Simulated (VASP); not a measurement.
# Si (P6/mmm) in VASP: notebook

Si is run at these levels: PBE+D4, PBEsol+D3(BJ); tasks: single point.

All numbers are computed with VASP 6.6.1; they aren't measurements. Logs are shortened: lines on timing, memory, paths and dates and some standing lists are left out, and cuts for length are marked.

**1. The cell of the first run**

The structure is hexagonal, space group P6/mmm (No. 191). Conventional cell: a = 2.599 Å, b = 2.599 Å, c = 2.477 Å, α = 90.00°, β = 90.00°, γ = 120.00°. Within 3.3 Å of Si (site symmetry 6/mmm) lie 8 Si at 2.48 to 2.60 Å.

**2. Single point, PBE+D4**

File INCAR:

```
SYSTEM = Si
PREC = Accurate
ENCUT = 500
EDIFF = 1E-6
ISMEAR = -1
SIGMA = 0.05
LREAL = .False.
LASPH = .True.
NELM = 120
ALGO = Normal
ISIF = 2
LWAVE = .False.
LCHARG = .False.
GGA = PE
IVDW = 13
NBANDS = 8
GGA_COMPAT = .False.
```

File KPOINTS:

```
regular mesh
0
Gamma
  12 12 11
  0 0 0
```

File POSCAR:

```
Si
1.0
    2.5990815544      0.0000000000      0.0000000000
   -1.2995407772      2.2508706526      0.0000000000
    0.0000000000      0.0000000000      2.4773405617
Si
1
Direct
    0.0000000000      0.0000000000      0.0000000000
```

Potentials or basis: VASP PAW PBE potentials, release 64 (Si).

Run with:

```sh
> cat potpaw_PBE.64/Si/POTCAR > POTCAR
> mpirun -np 1 vasp_std > vasp.out
```

OUTCAR:

```text
SYSTEM = Si
   PREC = Accurate
   ENCUT = 500
   EDIFF = 1E-6
   ISMEAR = -1
   LREAL = .False.
   LASPH = .True.
   NELM = 120
   ISIF = 2
   GGA = PE
   IVDW = 13

 ion  position               nearest neighbor table
   1  0.000  0.000  0.000-

  LATTYP: Found a hexagonal cell.
 ALAT       =     2.5990815544
 C/A-ratio  =     0.9531599951

  Lattice vectors:

 A1 = (   2.5990815544,   0.0000000000,   0.0000000000)
 A2 = (  -1.2995407772,   2.2508706526,   0.0000000000)
 A3 = (   0.0000000000,   0.0000000000,   2.4773405617)

Analysis of symmetry for initial positions (statically):
=====================================================================
 Subroutine PRICEL returns:
 Original cell was already a primitive cell.

 Routine SETGRP: Setting up the symmetry group for a
 hexagonal supercell.

 Subroutine GETGRP returns: Found 24 space group operations
 (whereof 24 operations were pure point group operations)
 out of a pool of 24 trial point group operations.

The static configuration has the point symmetry D_6h.

Analysis of symmetry for dynamics (positions and initial velocities):
=====================================================================
 Subroutine PRICEL returns:
 Original cell was already a primitive cell.

 Routine SETGRP: Setting up the symmetry group for a
 hexagonal supercell.

 Subroutine GETGRP returns: Found 24 space group operations
 (whereof 24 operations were pure point group operations)
 out of a pool of 24 trial point group operations.

The dynamic configuration has the point symmetry D_6h.

 Subroutine INISYM returns: Found 24 space group operations
 (whereof 24 operations are pure point group operations),
 and found     1 'primitive' translations

----------------------------------------------------------------------------------------

                                     Primitive cell

  volume of cell :      14.4929

  direct lattice vectors                    reciprocal lattice vectors
     2.599081554  0.000000000  0.000000000     0.384751297  0.222136265  0.000000000
    -1.299540777  2.250870653  0.000000000     0.000000000  0.444272530  0.000000000
     0.000000000  0.000000000  2.477340562     0.000000000  0.000000000  0.403658672

  length of vectors
     2.599081554  2.599081554  2.477340562     0.444272530  0.444272530  0.403658672

  position of ions in fractional coordinates (direct lattice)
     0.000000000  0.000000000  0.000000000
[... 70 lines left out ...]
   ISPIN  =      1    spin polarized calculation?
   LNONCOLLINEAR =      F non collinear calculations
   LSORBIT =      F    spin-orbit coupling
   LASPH  =      T    aspherical Exc in radial PAW
   ENCUT  =  500.0 eV  36.75 Ry    6.06 a.u.   4.74  4.74  4.52*2*pi/ulx,y,z
   NELM   =    120;   NELMIN=  2; NELMDL= -5     # of ELM steps
   EDIFF  = 0.1E-05   stopping-criterion for ELM
   LREAL  =      F    real-space projection
[... 7 lines left out ...]
   TEBEG  =    0.0;   TEEND  =   0.0 temperature during run
   PSTRESS=    0.0 pullay stress
   NELECT =       4.0000    total number of electrons
   NUPDOWN=      -1.0000    fix difference up-down
   EMIN   =  10.00;   EMAX   =-10.00  energy-range for DOS
   EFERMI =   0.00;   METHOD = LEGACY
   ISMEAR =    -1;   SIGMA  =   0.05  broadening in eV -4-tet -1-fermi 0-gaus
   EFERMI_NEDOS =   21; number of points for ismear=-14 and -15
   IALGO  =     38    algorithm
   IMIX   =      4    mixing-type and parameters
     AMIX     =   0.40;   BMIX     =  1.00
     AMIX_MAG =   1.60;   BMIX_MAG =  1.00
  volume/ion in A,a.u.               =      14.49        97.80
  Fermi-wavevector in a.u.,A,eV,Ry     =   1.065883  2.014226 15.457662  1.136106
  Thomas-Fermi vector in A             =   2.201449
   LORBIT       =      0    0 simple, 1 ext, 2 COOP (PROOUT), +10 PAW based schemes
   GGA     = PE    functional components
   LHFCALC =     F    Hartree Fock is set to
   AEXX    =    0.0000 exact exchange contribution
   IVDW    =    13    specifies the selected vdW correction
   LEPSILON=     F    determine dielectric tensor
   LRPA    =     F    only Hartree local field effects (RPA)
 non-spin polarized calculation
  energy-cutoff  :      500.00
  volume of cell :       14.49
 maximum number of plane-waves:       393
 NGX is ok and might be reduce to    20
   NGX =  9   NGY =  9   NGZ =  9

 number of electron       4.0000000 magnetization

 Free energy of the ion-electron system (eV)
  ---------------------------------------------------
  ext. energy  EPLUGINS =         0.00000000
  ---------------------------------------------------
  free energy    TOTEN  =        -5.11721672 eV

  energy without entropy =       -5.11486672  energy(sigma->0) =       -5.11604172

 E-fermi :   9.7988     XC(G=0): -11.1165

 val. band max:        9.7453020745   @ k =   0.3333   0.2500   0.4545
 cond. band min:       9.9585922914   @ k =   0.4167   0.1667   0.0000
 fundamental gap:      0.2132902170
 Fermi energy:         9.7988026288

 k-point     1 :       0.0000    0.0000    0.0000
  band No.  band energies     occupation
      1      -4.4038      2.00000
      2      17.2260      0.00000
      3      17.5490      0.00000
      4      20.6049      0.00000
      5      20.6049      0.00000
      6      22.3120      0.00000
      7      22.3120      0.00000
      8      27.7303      0.00000
[... 243 lines left out ...]
 k-point    24 :       0.3333   -0.0000    0.0909
  band No.  band energies     occupation
      1      -1.0673      2.00000
      2       8.0487      2.00000
      3      16.0664      0.00000
      4      16.1737      0.00000
      5      19.2613      0.00000
      6      25.9307      0.00000
      7      26.5741      0.00000
      8      32.2109      0.00000

 [... further k-points ...]

------------------------ aborting loop because EDIFF is reached ----------------------------------------

  DFT-D4 for vdW energy calculation

  Edisp (eV):   -0.44360

  FORCE on cell =-STRESS in cart. coord.  units (eV):
  Direction    XX          YY          ZZ          XY          YZ          ZX
  --------------------------------------------------------------------------------------
  -------------------------------------------------------------------------------------
  Total      -0.00630    -0.00630    -0.00670     0.00000    -0.00000     0.00000
  in kB      -0.69616    -0.69616    -0.74100     0.00000    -0.00000     0.00000
  external pressure =       -0.71 kB  Pullay stress =        0.00 kB

 VOLUME and BASIS-vectors are now :
 -----------------------------------------------------------------------------
  energy-cutoff  :      500.00
  volume of cell :       14.49
      direct lattice vectors                 reciprocal lattice vectors
     2.599081554  0.000000000  0.000000000     0.384751297  0.222136265  0.000000000
    -1.299540777  2.250870653  0.000000000     0.000000000  0.444272530  0.000000000
     0.000000000  0.000000000  2.477340562     0.000000000  0.000000000  0.403658672

 POSITION                                       TOTAL-FORCE (eV/Angst)
 -----------------------------------------------------------------------------------
      0.00000      0.00000      0.00000        -0.000000      0.000000      0.000000
 -----------------------------------------------------------------------------------
    total drift:                                0.000000     -0.000000      0.000000

  FREE ENERGIE OF THE ION-ELECTRON SYSTEM (eV)
  ---------------------------------------------------
  free  energy   TOTEN  =        -5.5608215512 eV

  energy  without entropy=       -5.5584715467  energy(sigma->0) =       -5.55964655
```

OSZICAR:

```text
N       E                     dE             d eps       ncg     rms          rms(c)
DAV:   1    -0.254082178069E+01   -0.25408E+01   -0.17889E+03  1976   0.367E+02
DAV:   2    -0.510801387938E+01   -0.25672E+01   -0.24437E+01  2704   0.302E+01
DAV:   3    -0.512376435232E+01   -0.15750E-01   -0.15747E-01  2056   0.237E+00
DAV:   4    -0.512378145043E+01   -0.17098E-04   -0.17099E-04  3032   0.864E-02
DAV:   5    -0.512378145727E+01   -0.68315E-08   -0.69208E-08  2040   0.913E-04    0.306E+00
DAV:   6    -0.511990872354E+01    0.38727E-02   -0.17147E-03  2184   0.208E-01    0.175E+00
DAV:   7    -0.511722015574E+01    0.26886E-02   -0.40213E-03  2072   0.326E-01    0.168E-01
DAV:   8    -0.511721803275E+01    0.21230E-05   -0.11606E-04  2480   0.668E-02    0.314E-02
DAV:   9    -0.511721702341E+01    0.10093E-05   -0.52405E-06  2496   0.149E-02    0.480E-03
DAV:  10    -0.511721672411E+01    0.29930E-06   -0.54844E-07  1416   0.408E-03
   1 F= -.55608216E+01 E0= -.55596465E+01  d E =-.235000E-02
```

stdout:

```text
POSCAR found type information on POSCAR Si
 POSCAR found :  1 types and       1 ions
 scaLAPACK will be used
 LDA part: xc-table for (Slater+PW92), standard interpolation
 POSCAR, INCAR and KPOINTS ok, starting setup
 FFT: planning ... GRIDC
 FFT: planning ... GRID_SOFT
 FFT: planning ... GRID
 WAVECAR not read
 entering main loop
```

Wall time 10 s (1 thread of Intel Xeon Platinum 8488C (Sapphire Rapids), shared host); peak memory 0.12 GiB.

What came out:

* Free energy: -5.5608 eV
* Pressure: -0.1 GPa
* Band gap on the k mesh: zero (band 2 reaches 17.23 eV, above the bottom of band 3 at 5.23 eV)
* Dispersion energy per atom: -0.444 eV

Caveat: pairwise dispersion overbinds metals, which lowers pressure and volume.

**3. Single point, PBEsol+D3(BJ)**

This run uses another cell than the first one, of 14.22 Å³/atom, 0.981 times its volume.

File INCAR:

```
SYSTEM = Si
  ALGO = Normal
  EDIFF = 1E-6
  ENCUT = 500
  GGA = PS
  GGA_COMPAT = .False.
  ISIF = 2
  ISMEAR = -1
  IVDW = 12
  LASPH = .True.
  LCHARG = .False.
  LREAL = .False.
  LWAVE = .False.
  NBANDS = 8
  NELM = 120
  PREC = Accurate
  SIGMA = 0.05
```

File KPOINTS:

```
k-points
0
Gamma
  12 12 11
  0 0 0
```

File POSCAR:

```
Si
1.0
    2.5818224179      0.0000000000      0.0000000000
   -1.2909112090      2.2359238020      0.0000000000
    0.0000000000      0.0000000000      2.4626625190
Si
1
Direct
    0.0000000000      0.0000000000      0.0000000000
```

Potentials or basis: VASP PAW PBE potentials, release 64 (Si).

Run with:

```sh
> cat potpaw_PBE.64/Si/POTCAR > POTCAR
> mpirun -np 1 vasp_std > vasp.out
```

OUTCAR:

```text
SYSTEM = Si
   EDIFF = 1E-6
   ENCUT = 500
   GGA = PS
   ISIF = 2
   ISMEAR = -1
   IVDW = 12
   LASPH = .True.
   LREAL = .False.
   NELM = 120
   PREC = Accurate
 IVDW          = 12

 ion  position               nearest neighbor table
   1  0.000  0.000  0.000-

  LATTYP: Found a hexagonal cell.
 ALAT       =     2.5818224179
 C/A-ratio  =     0.9538465938

  Lattice vectors:

 A1 = (   2.5818224179,   0.0000000000,   0.0000000000)
 A2 = (  -1.2909112090,   2.2359238020,   0.0000000000)
 A3 = (   0.0000000000,   0.0000000000,   2.4626625190)

Analysis of symmetry for initial positions (statically):
=====================================================================
 Subroutine PRICEL returns:
 Original cell was already a primitive cell.

 Routine SETGRP: Setting up the symmetry group for a
 hexagonal supercell.

 Subroutine GETGRP returns: Found 24 space group operations
 (whereof 24 operations were pure point group operations)
 out of a pool of 24 trial point group operations.

The static configuration has the point symmetry D_6h.

Analysis of symmetry for dynamics (positions and initial velocities):
[... 162 lines left out ...]
 Fermi energy:        10.0071435338

 k-point     1 :       0.0000    0.0000    0.0000
  band No.  band energies     occupation
      1      -4.3765      2.00000
      2      17.4588      0.00000
      3      17.8458      0.00000
      4      21.0265      0.00000
      5      21.0265      0.00000
      6      22.5915      0.00000
      7      22.5915      0.00000
      8      28.0335      0.00000
[... 243 lines left out ...]
 k-point    24 :       0.3333    0.0000    0.0909
  band No.  band energies     occupation
      1      -0.9938      2.00000
      2       8.2332      2.00000
      3      16.3734      0.00000
      4      16.4101      0.00000
      5      19.5639      0.00000
      6      26.3011      0.00000
      7      26.9486      0.00000
      8      32.6489      0.00000

 [... further k-points ...]

------------------------ aborting loop because EDIFF is reached ----------------------------------------

 Edisp (eV)   -0.38008

 E8    (eV) :    -0.2405

  FORCE on cell =-STRESS in cart. coord.  units (eV):
  Direction    XX          YY          ZZ          XY          YZ          ZX
  --------------------------------------------------------------------------------------
  -------------------------------------------------------------------------------------
  Total       0.01430     0.01430     0.01467    -0.00000    -0.00000     0.00000
  in kB       1.61114     1.61114     1.65286    -0.00000    -0.00000     0.00000
  external pressure =        1.63 kB  Pullay stress =        0.00 kB

 VOLUME and BASIS-vectors are now :
 -----------------------------------------------------------------------------
  energy-cutoff  :      500.00
  volume of cell :       14.22
      direct lattice vectors                 reciprocal lattice vectors
     2.581822418  0.000000000  0.000000000     0.387323308  0.223621216  0.000000000
    -1.290911209  2.235923802  0.000000000     0.000000000  0.447242432  0.000000000
     0.000000000  0.000000000  2.462662519     0.000000000  0.000000000  0.406064571

 POSITION                                       TOTAL-FORCE (eV/Angst)
 -----------------------------------------------------------------------------------
      0.00000      0.00000      0.00000         0.000000      0.000000      0.000000
 -----------------------------------------------------------------------------------
    total drift:                               -0.000000     -0.000000      0.000000

  FREE ENERGIE OF THE ION-ELECTRON SYSTEM (eV)
  ---------------------------------------------------
  free  energy   TOTEN  =        -5.9312173538 eV

  energy  without entropy=       -5.9289053737  energy(sigma->0) =       -5.93006136
```

Run time: 10 s. Hardware: 1 thread of Intel Xeon Platinum 8488C (Sapphire Rapids), shared host; peak memory 0.13 GiB.

What came out:

| Item | Value |
| --- | --- |
| Free energy | -5.9312 eV |
| Pressure | 0.2 GPa |
| Band gap on the k mesh | zero (band 2 reaches 17.46 eV, above the bottom of band 3 at 5.33 eV) |
| Dispersion energy per atom | -0.380 eV |

Levels at points of the mesh, in eV from the Fermi level:
| k point | band 1 | band 2 | band 3 | band 4 | band 5 |
| --- | --- | --- | --- | --- | --- |
| (0.00, 0.00, 0.00) | -14.38 | 7.45 | 7.84 | 11.02 | 11.02 |
| (0.50, 0.00, 0.00) | -7.56 | -6.97 | 5.52 | 6.70 | 13.02 |

Caveat: the PAW data sets were made with another functional, which shifts forces and pressure a little; pairwise dispersion overbinds metals, which lowers pressure and volume.
